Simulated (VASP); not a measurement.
# EuGe2 (P-3m1) in VASP: single point with LDA+U

Aim: the single point of EuGe2 with LDA+U.

Everything below comes from runs of VASP 6.6.1. Logs are shortened: lines on timing, memory, paths and dates and some standing lists are left out, and cuts for length are marked.

**1. The cell of the first run**

Symmetry: P-3m1, No. 164, trigonal system. Conventional cell: a = 4.358 Å, b = 4.358 Å, c = 4.291 Å, α = 90.00°, β = 90.00°, γ = 120.00°. Within 4.4 Å of Eu (site symmetry -3m) lie 12 Ge at 3.26 to 3.35 Å and 8 Eu at 4.29 to 4.36 Å. Within 3.4 Å of Ge (site symmetry 3m) lie 3 Ge at 2.52 Å and 6 Eu at 3.26 to 3.35 Å.

**2. Single point, LDA+U**

Input file INCAR:

```
ALGO     = Normal         # electronic algorithm
EDIFF    = 1E-6           # SCF threshold, eV
ENCUT    = 520            # plane-wave cutoff, eV
GGA      = CA             # functional
ISIF     = 2              # what is computed and relaxed
ISMEAR   = 0              # smearing method
LASPH    = True           # aspherical terms in the spheres
LCHARG   = False          # write CHGCAR
LDAU     = True           # DFT+U
LDAUJ    = 0 0          
LDAUL    = 3 -1           # shell
LDAUPRINT= 1            
LDAUTYPE = 2            
LDAUU    = 4 0            # U, eV
LMAXMIX  = 6              # l up to which the mixer works
LREAL    = False          # projectors in reciprocal space
LWAVE    = False          # write WAVECAR
NBANDS   = 30             # bands
NELM     = 150            # most SCF steps
PREC     = Accurate       # precision mode
SIGMA    = 0.05           # smearing width, eV
```

Input file KPOINTS:

```
k-points
0
Gamma
  8 8 8
```

Input file POSCAR:

```
EuGe2
1.0
    4.3582520061      0.0000000000      0.0000000000
   -2.1791260030      3.7743569534      0.0000000000
    0.0000000000      0.0000000000      4.2906274501
Eu Ge
1 2
Direct
    0.0000000000      0.0000000000      0.0000000000
    0.6666666667      0.3333333333      0.5157329300
    0.3333333333      0.6666666667      0.4842670700
```

Potentials or basis: VASP PAW PBE potentials, release 64 (Eu, Ge_d).

Launch:

```console
$ cat potpaw_PBE.64/Eu/POTCAR potpaw_PBE.64/Ge_d/POTCAR > POTCAR
$ mpirun -np 1 vasp_std > vasp.out
```

OUTCAR:

```text
EDIFF = 1E-6
   ENCUT = 520
   GGA = CA
   ISIF = 2
   ISMEAR = 0
   LASPH = True
   LREAL = False
   NELM = 150
   PREC = Accurate

 ion  position               nearest neighbor table
   1  0.000  0.000  0.000-
   2  0.667  0.333  0.516-   3 2.52   3 2.52   3 2.52
   3  0.333  0.667  0.484-   2 2.52   2 2.52   2 2.52

  LATTYP: Found a hexagonal cell.
 ALAT       =     4.3582520061
 C/A-ratio  =     0.9844835599

  Lattice vectors:

 A1 = (   4.3582520061,   0.0000000000,   0.0000000000)
 A2 = (  -2.1791260030,   3.7743569534,   0.0000000000)
 A3 = (   0.0000000000,   0.0000000000,   4.2906274501)

Analysis of symmetry for initial positions (statically):
=====================================================================
 Subroutine PRICEL returns:
 Original cell was already a primitive cell.

 Routine SETGRP: Setting up the symmetry group for a
 hexagonal supercell.

 Subroutine GETGRP returns: Found 12 space group operations
 (whereof 12 operations were pure point group operations)
 out of a pool of 24 trial point group operations.

The static configuration has the point symmetry D_3d.

Analysis of symmetry for dynamics (positions and initial velocities):
=====================================================================
 Subroutine PRICEL returns:
 Original cell was already a primitive cell.

 Routine SETGRP: Setting up the symmetry group for a
 hexagonal supercell.

 Subroutine GETGRP returns: Found 12 space group operations
 (whereof 12 operations were pure point group operations)
 out of a pool of 24 trial point group operations.

The dynamic configuration has the point symmetry D_3d.

 Subroutine INISYM returns: Found 12 space group operations
 (whereof 12 operations are pure point group operations),
 and found     1 'primitive' translations

----------------------------------------------------------------------------------------

                                     Primitive cell

  volume of cell :      70.5791

  direct lattice vectors                    reciprocal lattice vectors
     4.358252006  0.000000000  0.000000000     0.229449788  0.132472897  0.000000000
    -2.179126003  3.774356953  0.000000000     0.000000000  0.264945794  0.000000000
     0.000000000  0.000000000  4.290627450     0.000000000  0.000000000  0.233066145

  length of vectors
     4.358252006  4.358252006  4.290627450     0.264945794  0.264945794  0.233066145

  position of ions in fractional coordinates (direct lattice)
     0.000000000  0.000000000  0.000000000
     0.666666667  0.333333333  0.515732930
     0.333333333  0.666666667  0.484267070

  ion indices of the primitive-cell ions
   primitive index   ion index
                 1           1
                 2           2
                 3           3

----------------------------------------------------------------------------------------
[... 80 lines left out ...]
   PSTRESS=    0.0 pullay stress
   NELECT =      45.0000    total number of electrons
   NUPDOWN=      -1.0000    fix difference up-down
   EMIN   =  10.00;   EMAX   =-10.00  energy-range for DOS
   EFERMI =   0.00;   METHOD = LEGACY
   ISMEAR =     0;   SIGMA  =   0.05  broadening in eV -4-tet -1-fermi 0-gaus
   EFERMI_NEDOS =   21; number of points for ismear=-14 and -15
   IALGO  =     38    algorithm
   IMIX   =      4    mixing-type and parameters
     AMIX     =   0.40;   BMIX     =  1.00
     AMIX_MAG =   1.60;   BMIX_MAG =  1.00
  volume/ion in A,a.u.               =      23.53       158.76
  Fermi-wavevector in a.u.,A,eV,Ry     =   1.409030  2.662681 27.012545  1.985366
  Thomas-Fermi vector in A             =   2.531128
   LORBIT       =      0    0 simple, 1 ext, 2 COOP (PROOUT), +10 PAW based schemes
 LDA+U is selected, type is set to LDAUTYPE =  2
   angular momentum for each species LDAUL =     3   -1
   U (eV)           for each species LDAUU =   4.0  0.0
   J (eV)           for each species LDAUJ =   0.0  0.0
   GGA     = CA    functional components
   LHFCALC =     F    Hartree Fock is set to
   AEXX    =    0.0000 exact exchange contribution
   IVDW    =     0    specifies the selected vdW correction
   LEPSILON=     F    determine dielectric tensor
   LRPA    =     F    only Hartree local field effects (RPA)
 non-spin polarized calculation
 Gauss-broadening in eV      SIGMA  =   0.05
  energy-cutoff  :      520.00
  volume of cell :       70.58
 maximum number of plane-waves:      1924
   NGX = 17   NGY = 17   NGZ = 15

atom =   1  type =  1  l = 3

 onsite density matrix

spin component  1

  0.0248  0.0000  0.0000 -0.0062 -0.0000 -0.0000 -0.0000
  0.0000  0.2038  0.0000 -0.0000 -0.3159 -0.0000 -0.0000
  0.0000  0.0000  0.8542 -0.0000  0.0000 -0.3159  0.0000
 -0.0062 -0.0000 -0.0000  0.0136  0.0000  0.0000 -0.0000
 -0.0000 -0.3159  0.0000  0.0000  0.8542 -0.0000  0.0000
 -0.0000 -0.0000 -0.3159  0.0000 -0.0000  0.2038 -0.0000
 -0.0000 -0.0000  0.0000 -0.0000  0.0000 -0.0000  0.9841

spin component  2

  0.0248  0.0000  0.0000 -0.0062 -0.0000 -0.0000 -0.0000
  0.0000  0.2038  0.0000 -0.0000 -0.3159 -0.0000 -0.0000
  0.0000  0.0000  0.8542 -0.0000  0.0000 -0.3159  0.0000
 -0.0062 -0.0000 -0.0000  0.0136  0.0000  0.0000 -0.0000
 -0.0000 -0.3159  0.0000  0.0000  0.8542 -0.0000  0.0000
 -0.0000 -0.0000 -0.3159  0.0000 -0.0000  0.2038 -0.0000
 -0.0000 -0.0000  0.0000 -0.0000  0.0000 -0.0000  0.9841

 occupancies and eigenvectors

  o =  0.0108  v =  0.4059  0.0000 -0.0000  0.9139  0.0000 -0.0000  0.0000  0.0000  0.0000  0.0000  0.0000  0.0000  0.0000  0.0000      0.0000  0.0000  0.0000  0.0000  0.0000  0.0000  0.0000  0.0000  0.0000  0.0000  0.0000  0.0000  0.0000  0.0000
  o =  0.0108  v =  0.0000  0.0000  0.0000  0.0000  0.0000  0.0000  0.0000  0.4059  0.0000 -0.0000  0.9139  0.0000 -0.0000  0.0000      0.0000  0.0000  0.0000  0.0000  0.0000  0.0000  0.0000  0.0000  0.0000  0.0000  0.0000  0.0000  0.0000  0.0000
  o =  0.0275  v =  0.0000  0.0000  0.0000  0.0000  0.0000  0.0000  0.0000  0.9139 -0.0000 -0.0000 -0.4059  0.0000  0.0000  0.0000      0.0000  0.0000  0.0000  0.0000  0.0000  0.0000  0.0000  0.0000  0.0000  0.0000  0.0000  0.0000  0.0000  0.0000
  o =  0.0275  v =  0.9139 -0.0000 -0.0000 -0.4059  0.0000  0.0000  0.0000  0.0000  0.0000  0.0000  0.0000  0.0000  0.0000  0.0000      0.0000  0.0000  0.0000  0.0000  0.0000  0.0000  0.0000  0.0000  0.0000  0.0000  0.0000  0.0000  0.0000  0.0000
  o =  0.0757  v = -0.0000  0.7799 -0.2030 -0.0000  0.3164 -0.5004  0.0000  0.0000  0.0000  0.0000  0.0000  0.0000  0.0000  0.0000      0.0000  0.0000  0.0000  0.0000  0.0000  0.0000  0.0000  0.0000  0.0000  0.0000  0.0000  0.0000  0.0000  0.0000
  o =  0.0757  v =  0.0000  0.0000  0.0000  0.0000  0.0000  0.0000  0.0000 -0.0000  0.7799 -0.2030 -0.0000  0.3164 -0.5004  0.0000      0.0000  0.0000  0.0000  0.0000  0.0000  0.0000  0.0000  0.0000  0.0000  0.0000  0.0000  0.0000  0.0000  0.0000
  o =  0.0757  v =  0.0000 -0.5004 -0.3164  0.0000 -0.2030 -0.7799  0.0000  0.0000  0.0000  0.0000  0.0000  0.0000  0.0000  0.0000      0.0000  0.0000  0.0000  0.0000  0.0000  0.0000  0.0000  0.0000  0.0000  0.0000  0.0000  0.0000  0.0000  0.0000
  o =  0.0757  v =  0.0000  0.0000  0.0000  0.0000  0.0000  0.0000  0.0000  0.0000 -0.5004 -0.3164  0.0000 -0.2030 -0.7799  0.0000      0.0000  0.0000  0.0000  0.0000  0.0000  0.0000  0.0000  0.0000  0.0000  0.0000  0.0000  0.0000  0.0000  0.0000
  o =  0.9824  v =  0.0000  0.3164  0.5005 -0.0000 -0.7798 -0.2031 -0.0000  0.0000  0.0000  0.0000  0.0000  0.0000  0.0000  0.0000      0.0000  0.0000  0.0000  0.0000  0.0000  0.0000  0.0000  0.0000  0.0000  0.0000  0.0000  0.0000  0.0000  0.0000
  o =  0.9824  v =  0.0000  0.0000  0.0000  0.0000  0.0000  0.0000  0.0000  0.0000  0.3164  0.5005 -0.0000 -0.7798 -0.2031 -0.0000      0.0000  0.0000  0.0000  0.0000  0.0000  0.0000  0.0000  0.0000  0.0000  0.0000  0.0000  0.0000  0.0000  0.0000
  o =  0.9824  v =  0.0000  0.0000  0.0000  0.0000  0.0000  0.0000  0.0000 -0.0000 -0.2031  0.7798  0.0000  0.5005 -0.3164 -0.0000      0.0000  0.0000  0.0000  0.0000  0.0000  0.0000  0.0000  0.0000  0.0000  0.0000  0.0000  0.0000  0.0000  0.0000
  o =  0.9824  v = -0.0000 -0.2031  0.7798  0.0000  0.5005 -0.3164 -0.0000  0.0000  0.0000  0.0000  0.0000  0.0000  0.0000  0.0000      0.0000  0.0000  0.0000  0.0000  0.0000  0.0000  0.0000  0.0000  0.0000  0.0000  0.0000  0.0000  0.0000  0.0000
  o =  0.9841  v =  0.0000  0.0000 -0.0000  0.0000 -0.0000  0.0000 -1.0000  0.0000  0.0000  0.0000  0.0000  0.0000  0.0000  0.0000      0.0000  0.0000  0.0000  0.0000  0.0000  0.0000  0.0000  0.0000  0.0000  0.0000  0.0000  0.0000  0.0000  0.0000
  o =  0.9841  v =  0.0000  0.0000  0.0000  0.0000  0.0000  0.0000  0.0000  0.0000  0.0000 -0.0000  0.0000 -0.0000  0.0000 -1.0000      0.0000  0.0000  0.0000  0.0000  0.0000  0.0000  0.0000  0.0000  0.0000  0.0000  0.0000  0.0000  0.0000  0.0000

 number of electron      44.9999993 magnetization

 Free energy of the ion-electron system (eV)
  ---------------------------------------------------
  ext. energy  EPLUGINS =         0.00000000
  ---------------------------------------------------
  free energy    TOTEN  =       -15.00755491 eV

  energy without entropy =      -15.00351201  energy(sigma->0) =      -15.00553346

 E-fermi :   4.6794     XC(G=0): -10.9123

 val. band max:        4.6688769054   @ k =   0.1250   0.1250   0.1250
 cond. band min:       4.6901259659   @ k =   0.2500   0.1250   0.2500
 fundamental gap:      0.0212490605
 Fermi energy:         4.6793601044

 k-point     1 :       0.0000    0.0000    0.0000
  band No.  band energies     occupation
      1     -36.7683      2.00000
      2     -19.7203      2.00000
      3     -19.7203      2.00000
      4     -19.6657      2.00000
      5     -19.6474      2.00000
      6     -19.6474      2.00000
[... 781 lines left out ...]
     29       7.7210      0.00000
     30       7.8461      0.00000

 [... further k-points ...]
[... 5 lines left out ...]
  --------------------------------------------------------------------------------------
  -------------------------------------------------------------------------------------
  Total       -2.3108127     -2.3108127     -3.7558860     -0.0000000      0.0000000     -0.0000000
  in kB      -52.4564888    -52.4564888    -85.2603015     -0.0000000      0.0000000     -0.0000000
  external PRESSURE =     -63.3910930 kB  Pullay stress =       0.0000000 kB

 VOLUME and BASIS-vectors are now :
 -----------------------------------------------------------------------------
  energy-cutoff  :      520.00
  volume of cell :       70.58
      direct lattice vectors                 reciprocal lattice vectors
     4.358252006  0.000000000  0.000000000     0.229449788  0.132472897  0.000000000
    -2.179126003  3.774356953  0.000000000     0.000000000  0.264945794  0.000000000
     0.000000000  0.000000000  4.290627450     0.000000000  0.000000000  0.233066145

 POSITION                                       TOTAL-FORCE (eV/Angst)
 -----------------------------------------------------------------------------------
      0.00000      0.00000      0.00000         0.000000      0.000000      0.000000
      2.17913      1.25812      2.21282        -0.000000      0.000000      0.013648
     -0.00000      2.51624      2.07781         0.000000     -0.000000     -0.013648
 -----------------------------------------------------------------------------------
    total drift:                                0.000000     -0.000000     -0.000000

  FREE ENERGIE OF THE ION-ELECTRON SYSTEM (eV)
  ---------------------------------------------------
  free  energy   TOTEN  =       -15.0075549136 eV

  energy  without entropy=      -15.0035120136  energy(sigma->0) =      -15.00553346
```

It took 3.4 min on 1 thread of Intel Xeon 6975P-C (Granite Rapids), shared host; peak memory 0.27 GiB.

What came out:

| Item | Value |
| --- | --- |
| Free energy | -15.0076 eV |
| Pressure | -6.3 GPa |
| Largest force | 0.014 eV/Å |
| Band gap on the k mesh | zero (an odd number of electrons rules out a gap without spin polarisation) |

Forces in eV/Å, atoms in the order of the input:
```
Eu   0.000  0.000  0.000
Ge   0.000  0.000  0.014
Ge   0.000  0.000 -0.014
```

Stress tensor (GPa, compression positive):
```
-5.25  0.00  0.00
 0.00 -5.25  0.00
 0.00  0.00 -8.53
```

Levels at points of the mesh, in eV from the Fermi level:
```
           k point  band 18  band 19  band 20  band 21  band 22  band 23  band 24  band 25  band 26  band 27
(0.00, 0.00, 0.00)    -2.92    -2.92    -2.49    -2.49    -1.60    -0.46     0.26     0.26     0.57     1.08
(0.50, 0.00, 0.00)    -2.96    -2.90    -2.52    -2.05    -1.59     0.03     0.32     0.48     0.90     1.79
(0.00, 0.00, 0.50)    -2.90    -2.90    -2.58    -1.78    -1.78    -0.11    -0.11     0.28     0.49     0.49
(0.50, 0.00, 0.50)    -2.98    -2.88    -2.86    -2.38    -2.24    -0.32     0.29     0.44     0.56     0.94
```

Eigenvalues of the final occupation matrices:
```csv
site,spin,trace,eigenvalues
site 1 f,1,3.14,0.01 0.03 0.08 0.08 0.98 0.98 0.98
site 1 f,2,3.14,0.01 0.03 0.08 0.08 0.98 0.98 0.98
```

Caveat: the cell stands under tension; the PAW data sets were made with another functional, which shifts forces and pressure a little; spin-orbit coupling is left out, which moves the levels of the heavy elements; U without spin polarisation on a metal has little footing. Spin polarisation is off, so any magnetic state and its effect on volume and gap are missing.

The gap in the log of VASP goes by the Fermi energy; the results here count the filled bands.